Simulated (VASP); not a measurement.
# LuAs (Fm-3m) in VASP: single point with PBEsol

Aim: the single point of LuAs with PBEsol.

Program: VASP 6.6.1. These are calculated values, not measurements. Logs are shortened: lines on timing, memory, paths and dates and some standing lists are left out, and cuts for length are marked.

**1. The cell of the first run**

Symmetry: Fm-3m, No. 225, cubic system. The conventional cell has a = 5.610 Å, b = 5.610 Å, c = 5.610 Å, α = 90.00°, β = 90.00°, γ = 90.00°. Lu (site symmetry m-3m) has 6 As at 2.80 Å within 3.7 Å. As (site symmetry m-3m) has 6 Lu at 2.80 Å within 3.7 Å.

**2. Single point, PBEsol**

The input, INCAR:

```
PREC = Accurate
ENCUT = 520
EDIFF = 1E-7
ISMEAR = -1
SIGMA = 0.1
LREAL = False
LASPH = True
NELM = 100
ALGO = Normal
ISIF = 2
LWAVE = False
LCHARG = True
GGA = PS
LELF = True
LVHAR = True
NBANDS = 22
```

The input, KPOINTS:

```
regular mesh
0
Gamma
  12 12 12
```

The input, POSCAR:

```
LuAs
1.0
    0.0000000000      2.8047659537      2.8047659537
    2.8047659537      0.0000000000      2.8047659537
    2.8047659537      2.8047659537      0.0000000000
Lu As
1 1
Direct
    0.5000000000      0.5000000000      0.5000000000
    0.0000000000      0.0000000000      0.0000000000
```

Potentials or basis: VASP PAW PBE potentials, release 64 (Lu, As).

The run is started by

```bash
$ cat potpaw_PBE.64/Lu/POTCAR potpaw_PBE.64/As/POTCAR > POTCAR
$ mpirun -np 1 vasp_std > vasp.out
```

OUTCAR:

```text
PREC = Accurate
   ENCUT = 520
   EDIFF = 1E-7
   ISMEAR = -1
   LREAL = False
   LASPH = True
   NELM = 100
   ISIF = 2
   GGA = PS

 ion  position               nearest neighbor table
   1  0.500  0.500  0.500-   2 2.80   2 2.80   2 2.80   2 2.80   2 2.80   2 2.80
   2  0.000  0.000  0.000-   1 2.80   1 2.80   1 2.80   1 2.80   1 2.80   1 2.80

  LATTYP: Found a face centered cubic cell.
 ALAT       =     5.6095319074

  Lattice vectors:

 A1 = (   0.0000000000,   2.8047659537,   2.8047659537)
 A2 = (   2.8047659537,   0.0000000000,   2.8047659537)
 A3 = (   2.8047659537,   2.8047659537,   0.0000000000)

Analysis of symmetry for initial positions (statically):
=====================================================================
 Subroutine PRICEL returns:
 Original cell was already a primitive cell.

 Routine SETGRP: Setting up the symmetry group for a
 face centered cubic supercell.

 Subroutine GETGRP returns: Found 48 space group operations
 (whereof 48 operations were pure point group operations)
 out of a pool of 48 trial point group operations.

The static configuration has the point symmetry O_h .

Analysis of symmetry for dynamics (positions and initial velocities):
=====================================================================
 Subroutine PRICEL returns:
 Original cell was already a primitive cell.

 Routine SETGRP: Setting up the symmetry group for a
 face centered cubic supercell.

 Subroutine GETGRP returns: Found 48 space group operations
 (whereof 48 operations were pure point group operations)
 out of a pool of 48 trial point group operations.

The dynamic configuration has the point symmetry O_h .

 Subroutine INISYM returns: Found 48 space group operations
 (whereof 48 operations are pure point group operations),
 and found     1 'primitive' translations

----------------------------------------------------------------------------------------

                                     Primitive cell

  volume of cell :      44.1286

  direct lattice vectors                    reciprocal lattice vectors
     0.000000000  2.804765954  2.804765954    -0.178267994  0.178267994  0.178267994
     2.804765954  0.000000000  2.804765954     0.178267994 -0.178267994  0.178267994
     2.804765954  2.804765954  0.000000000     0.178267994  0.178267994 -0.178267994

  length of vectors
     3.966538051  3.966538051  3.966538051     0.308769223  0.308769223  0.308769223

  position of ions in fractional coordinates (direct lattice)
     0.500000000  0.500000000  0.500000000
     0.000000000  0.000000000  0.000000000

  ion indices of the primitive-cell ions
   primitive index   ion index
                 1           1
                 2           2

----------------------------------------------------------------------------------------

 KPOINTS: regular mesh

Automatic generation of k-mesh.
 Grid dimensions read from file:
 generate k-points for:   12   12   12

 Generating k-lattice:

  Cartesian coordinates                     Fractional coordinates (reciprocal lattice)
    -0.014855666  0.014855666  0.014855666     0.083333333  0.000000000  0.000000000
     0.014855666 -0.014855666  0.014855666     0.000000000  0.083333333  0.000000000
     0.014855666  0.014855666 -0.014855666     0.000000000  0.000000000  0.083333333

  Length of vectors
     0.025730769  0.025730769  0.025730769

  Shift w.r.t. Gamma in fractional coordinates (k-lattice)
     0.000000000  0.000000000  0.000000000

 Subroutine IBZKPT returns following result:
 ===========================================

 Found     72 irreducible k-points:

 Following reciprocal coordinates:
            Coordinates               Weight
  0.000000  0.000000  0.000000      1.000000
  0.083333  0.000000  0.000000      8.000000
  0.166667  0.000000  0.000000      8.000000
  0.250000  0.000000  0.000000      8.000000
  0.333333  0.000000  0.000000      8.000000
  0.416667  0.000000  0.000000      8.000000
[... 16 lines left out ...]
  0.500000  0.166667  0.000000     24.000000
 -0.416667  0.166667  0.000000     24.000000
 [... further k-points ...]
   k-points           NKPTS =     72   k-points in BZ     NKDIM =     72   number of bands    NBANDS=     22
   number of dos      NEDOS =    301   number of ions     NIONS =      2
   total plane-waves  NPLWV =  27000
   dimension x,y,z NGX =    30 NGY =   30 NGZ =   30
   dimension x,y,z NGXF=    60 NGYF=   60 NGZF=   60
   ions per type =               1   1
   NGX,Y,Z   is equivalent  to a cutoff of  12.57, 12.57, 12.57 a.u.
   NGXF,Y,Z  is equivalent  to a cutoff of  25.15, 25.15, 25.15 a.u.
 SYSTEM =  unknown system
   PREC   = accura    normal or accurate (medium, high low for compatibility)
   ISTART =      0    job   : 0-new  1-cont  2-samecut
   ICHARG =      2    charge: 1-file 2-atom 10-const
   ISPIN  =      1    spin polarized calculation?
   LNONCOLLINEAR =      F non collinear calculations
   LSORBIT =      F    spin-orbit coupling
   LASPH  =      T    aspherical Exc in radial PAW
   ENCUT  =  520.0 eV  38.22 Ry    6.18 a.u.   7.38  7.38  7.38*2*pi/ulx,y,z
   NELM   =    100;   NELMIN=  2; NELMDL= -5     # of ELM steps
   EDIFF  = 0.1E-06   stopping-criterion for ELM
   LREAL  =      F    real-space projection
   EDIFFG = 0.1E-05   stopping-criterion for IOM
   NSW    =      0    number of steps for IOM
   IBRION =     -1    ionic relax: 0-MD 1-quasi-New 2-CG
   NFREE  =      0    steps in history (QN), initial steepest desc. (CG)
   ISIF   =      2    stress and relaxation
   ISYM   =      2    0-nonsym 1-usesym 2-fastsym
   POTIM  = 0.5000    time-step for ionic-motion
   TEBEG  =    0.0;   TEEND  =   0.0 temperature during run
   PSTRESS=    0.0 pullay stress
   NELECT =      30.0000    total number of electrons
   NUPDOWN=      -1.0000    fix difference up-down
   EMIN   =  10.00;   EMAX   =-10.00  energy-range for DOS
   EFERMI =   0.00;   METHOD = LEGACY
   ISMEAR =    -1;   SIGMA  =   0.10  broadening in eV -4-tet -1-fermi 0-gaus
   EFERMI_NEDOS =   21; number of points for ismear=-14 and -15
   IALGO  =     38    algorithm
   IMIX   =      4    mixing-type and parameters
     AMIX     =   0.40;   BMIX     =  1.00
     AMIX_MAG =   1.60;   BMIX_MAG =  1.00
  volume/ion in A,a.u.               =      22.06       148.90
  Fermi-wavevector in a.u.,A,eV,Ry     =   1.439490  2.720241 28.193056  2.072131
  Thomas-Fermi vector in A             =   2.558340
   LORBIT       =      0    0 simple, 1 ext, 2 COOP (PROOUT), +10 PAW based schemes
   GGA     = PS    functional components
   LHFCALC =     F    Hartree Fock is set to
   AEXX    =    0.0000 exact exchange contribution
   IVDW    =     0    specifies the selected vdW correction
   LEPSILON=     F    determine dielectric tensor
   LRPA    =     F    only Hartree local field effects (RPA)
 non-spin polarized calculation
  energy-cutoff  :      520.00
  volume of cell :       44.13
 maximum number of plane-waves:      1243
 NGX is ok and might be reduce to    30
   NGX = 15   NGY = 15   NGZ = 15

 number of electron      29.9999998 magnetization

 Free energy of the ion-electron system (eV)
  ---------------------------------------------------
  ext. energy  EPLUGINS =         0.00000000
  ---------------------------------------------------
  free energy    TOTEN  =       -12.98581212 eV

  energy without entropy =      -12.97817088  energy(sigma->0) =      -12.98199150

 E-fermi :   3.7706     XC(G=0): -11.0869

 val. band max:        3.7503463856   @ k =   0.5000   0.4167   0.0000
 cond. band min:       3.9087369622   @ k =   0.4167   0.3333   0.0000
 fundamental gap:      0.1583905766
 Fermi energy:         3.7706339919

 k-point     1 :       0.0000    0.0000    0.0000
  band No.  band energies     occupation
      1     -52.1398      2.00000
      2     -22.7825      2.00000
      3     -22.7825      2.00000
      4     -22.7825      2.00000
      5      -7.9407      2.00000
      6      -0.9457      2.00000
[... 14 lines left out ...]
     21       7.4393      0.00000
     22      11.8759      0.00000

 k-point     2 :       0.0833    0.0000    0.0000
  band No.  band energies     occupation
      1     -52.1395      2.00000
      2     -22.7937      2.00000
      3     -22.7834      2.00000
      4     -22.7834      2.00000
      5      -7.8476      2.00000
      6      -0.9491      2.00000
[... 14 lines left out ...]
     21       8.0905      0.00000
     22      12.1927      0.00000

 k-point     3 :       0.1667    0.0000    0.0000
  band No.  band energies     occupation
      1     -52.1387      2.00000
      2     -22.8240      2.00000
      3     -22.7858      2.00000
      4     -22.7858      2.00000
      5      -7.5796      2.00000
      6      -0.9597      2.00000
[... 14 lines left out ...]
     21       9.4089      0.00000
     22      12.9547      0.00000

 k-point     4 :       0.2500    0.0000    0.0000
  band No.  band energies     occupation
      1     -52.1376      2.00000
      2     -22.8649      2.00000
      3     -22.7892      2.00000
      4     -22.7892      2.00000
      5      -7.1715      2.00000
      6      -0.9792      2.00000
[... 14 lines left out ...]
     21      10.5058      0.00000
     22      13.1298      0.00000

 k-point     5 :       0.3333    0.0000    0.0000
  band No.  band energies     occupation
      1     -52.1365      2.00000
      2     -22.9053      2.00000
      3     -22.7924      2.00000
      4     -22.7924      2.00000
      5      -6.6918      2.00000
      6      -1.0252      2.00000
[... 417 lines left out ...]
 k-point    22 :       0.4167    0.1667    0.0000
  band No.  band energies     occupation
      1     -52.1356      2.00000
      2     -22.9080      2.00000
      3     -22.8114      2.00000
      4     -22.8077      2.00000
      5      -6.4966      2.00000
      6      -0.9837      2.00000
[... 14 lines left out ...]
     21      11.0303      0.00000
     22      12.9849      0.00000

 k-point    23 :       0.5000    0.1667    0.0000
  band No.  band energies     occupation
      1     -52.1350      2.00000
      2     -22.9258      2.00000
      3     -22.8189      2.00000
      4     -22.8061      2.00000
      5      -6.2128      2.00000
      6      -1.0286      2.00000
[... 14 lines left out ...]
     21      11.1451      0.00000
     22      12.9748      0.00000

 k-point    24 :      -0.4167    0.1667    0.0000
  band No.  band energies     occupation
      1     -52.1349      2.00000
      2     -22.9277      2.00000
      3     -22.8245      2.00000
      4     -22.8018      2.00000
      5      -6.1478      2.00000
      6      -1.0631      2.00000
[... 14 lines left out ...]
     21      11.1474      0.00000
     22      13.4310      0.00000

 [... further k-points ...]

------------------------ aborting loop because EDIFF is reached ----------------------------------------

  FORCE on cell =-STRESS in cart. coord.  units (eV):
  Direction    XX          YY          ZZ          XY          YZ          ZX
  --------------------------------------------------------------------------------------
  -------------------------------------------------------------------------------------
  Total        0.1191939      0.1191939      0.1191939      0.0000000      0.0000000      0.0000000
  in kB        4.3275776      4.3275776      4.3275776      0.0000000      0.0000000      0.0000000
  external PRESSURE =       4.3275776 kB  Pullay stress =       0.0000000 kB

 VOLUME and BASIS-vectors are now :
 -----------------------------------------------------------------------------
  energy-cutoff  :      520.00
  volume of cell :       44.13
      direct lattice vectors                 reciprocal lattice vectors
     0.000000000  2.804765954  2.804765954    -0.178267994  0.178267994  0.178267994
     2.804765954  0.000000000  2.804765954     0.178267994 -0.178267994  0.178267994
     2.804765954  2.804765954  0.000000000     0.178267994  0.178267994 -0.178267994

 POSITION                                       TOTAL-FORCE (eV/Angst)
 -----------------------------------------------------------------------------------
      2.80477      2.80477      2.80477         0.000000     -0.000000      0.000000
      0.00000      0.00000      0.00000        -0.000000      0.000000     -0.000000
 -----------------------------------------------------------------------------------
    total drift:                                0.000000     -0.000000      0.000000

  FREE ENERGIE OF THE ION-ELECTRON SYSTEM (eV)
  ---------------------------------------------------
  free  energy   TOTEN  =       -12.9858121211 eV

  energy  without entropy=      -12.9781708796  energy(sigma->0) =      -12.98199150
```

It took 77 s on 1 thread of AMD EPYC 7R43 (Zen 3), shared host; peak memory 0.2 GiB.

What came out:

```
Free energy            : -12.9858 eV
Pressure               : 0.4 GPa
Band gap on the k mesh : zero (band 15 reaches 4.52 eV, above the bottom of band 16 at 3.14 eV)
```

Levels at points of the mesh, in eV from the Fermi level:
| k point | band 11 | band 12 | band 13 | band 14 | band 15 | band 16 | band 17 | band 18 | band 19 | band 20 |
| --- | --- | --- | --- | --- | --- | --- | --- | --- | --- | --- |
| (0.00, 0.00, 0.00) | -4.62 | -4.62 | 0.75 | 0.75 | 0.75 | 1.49 | 1.49 | 1.49 | 2.46 | 2.46 |
| (0.50, 0.00, 0.00) | -4.63 | -4.62 | -4.61 | -2.16 | -2.16 | 3.83 | 4.30 | 4.30 | 4.35 | 7.48 |
| (0.50, 0.50, 0.00) | -4.64 | -4.64 | -3.32 | -0.80 | -0.80 | -0.63 | 3.05 | 3.70 | 5.24 | 5.24 |

Caveat: the PAW data sets were made with another functional, which shifts forces and pressure a little; spin-orbit coupling is left out, which moves the levels of the heavy elements.
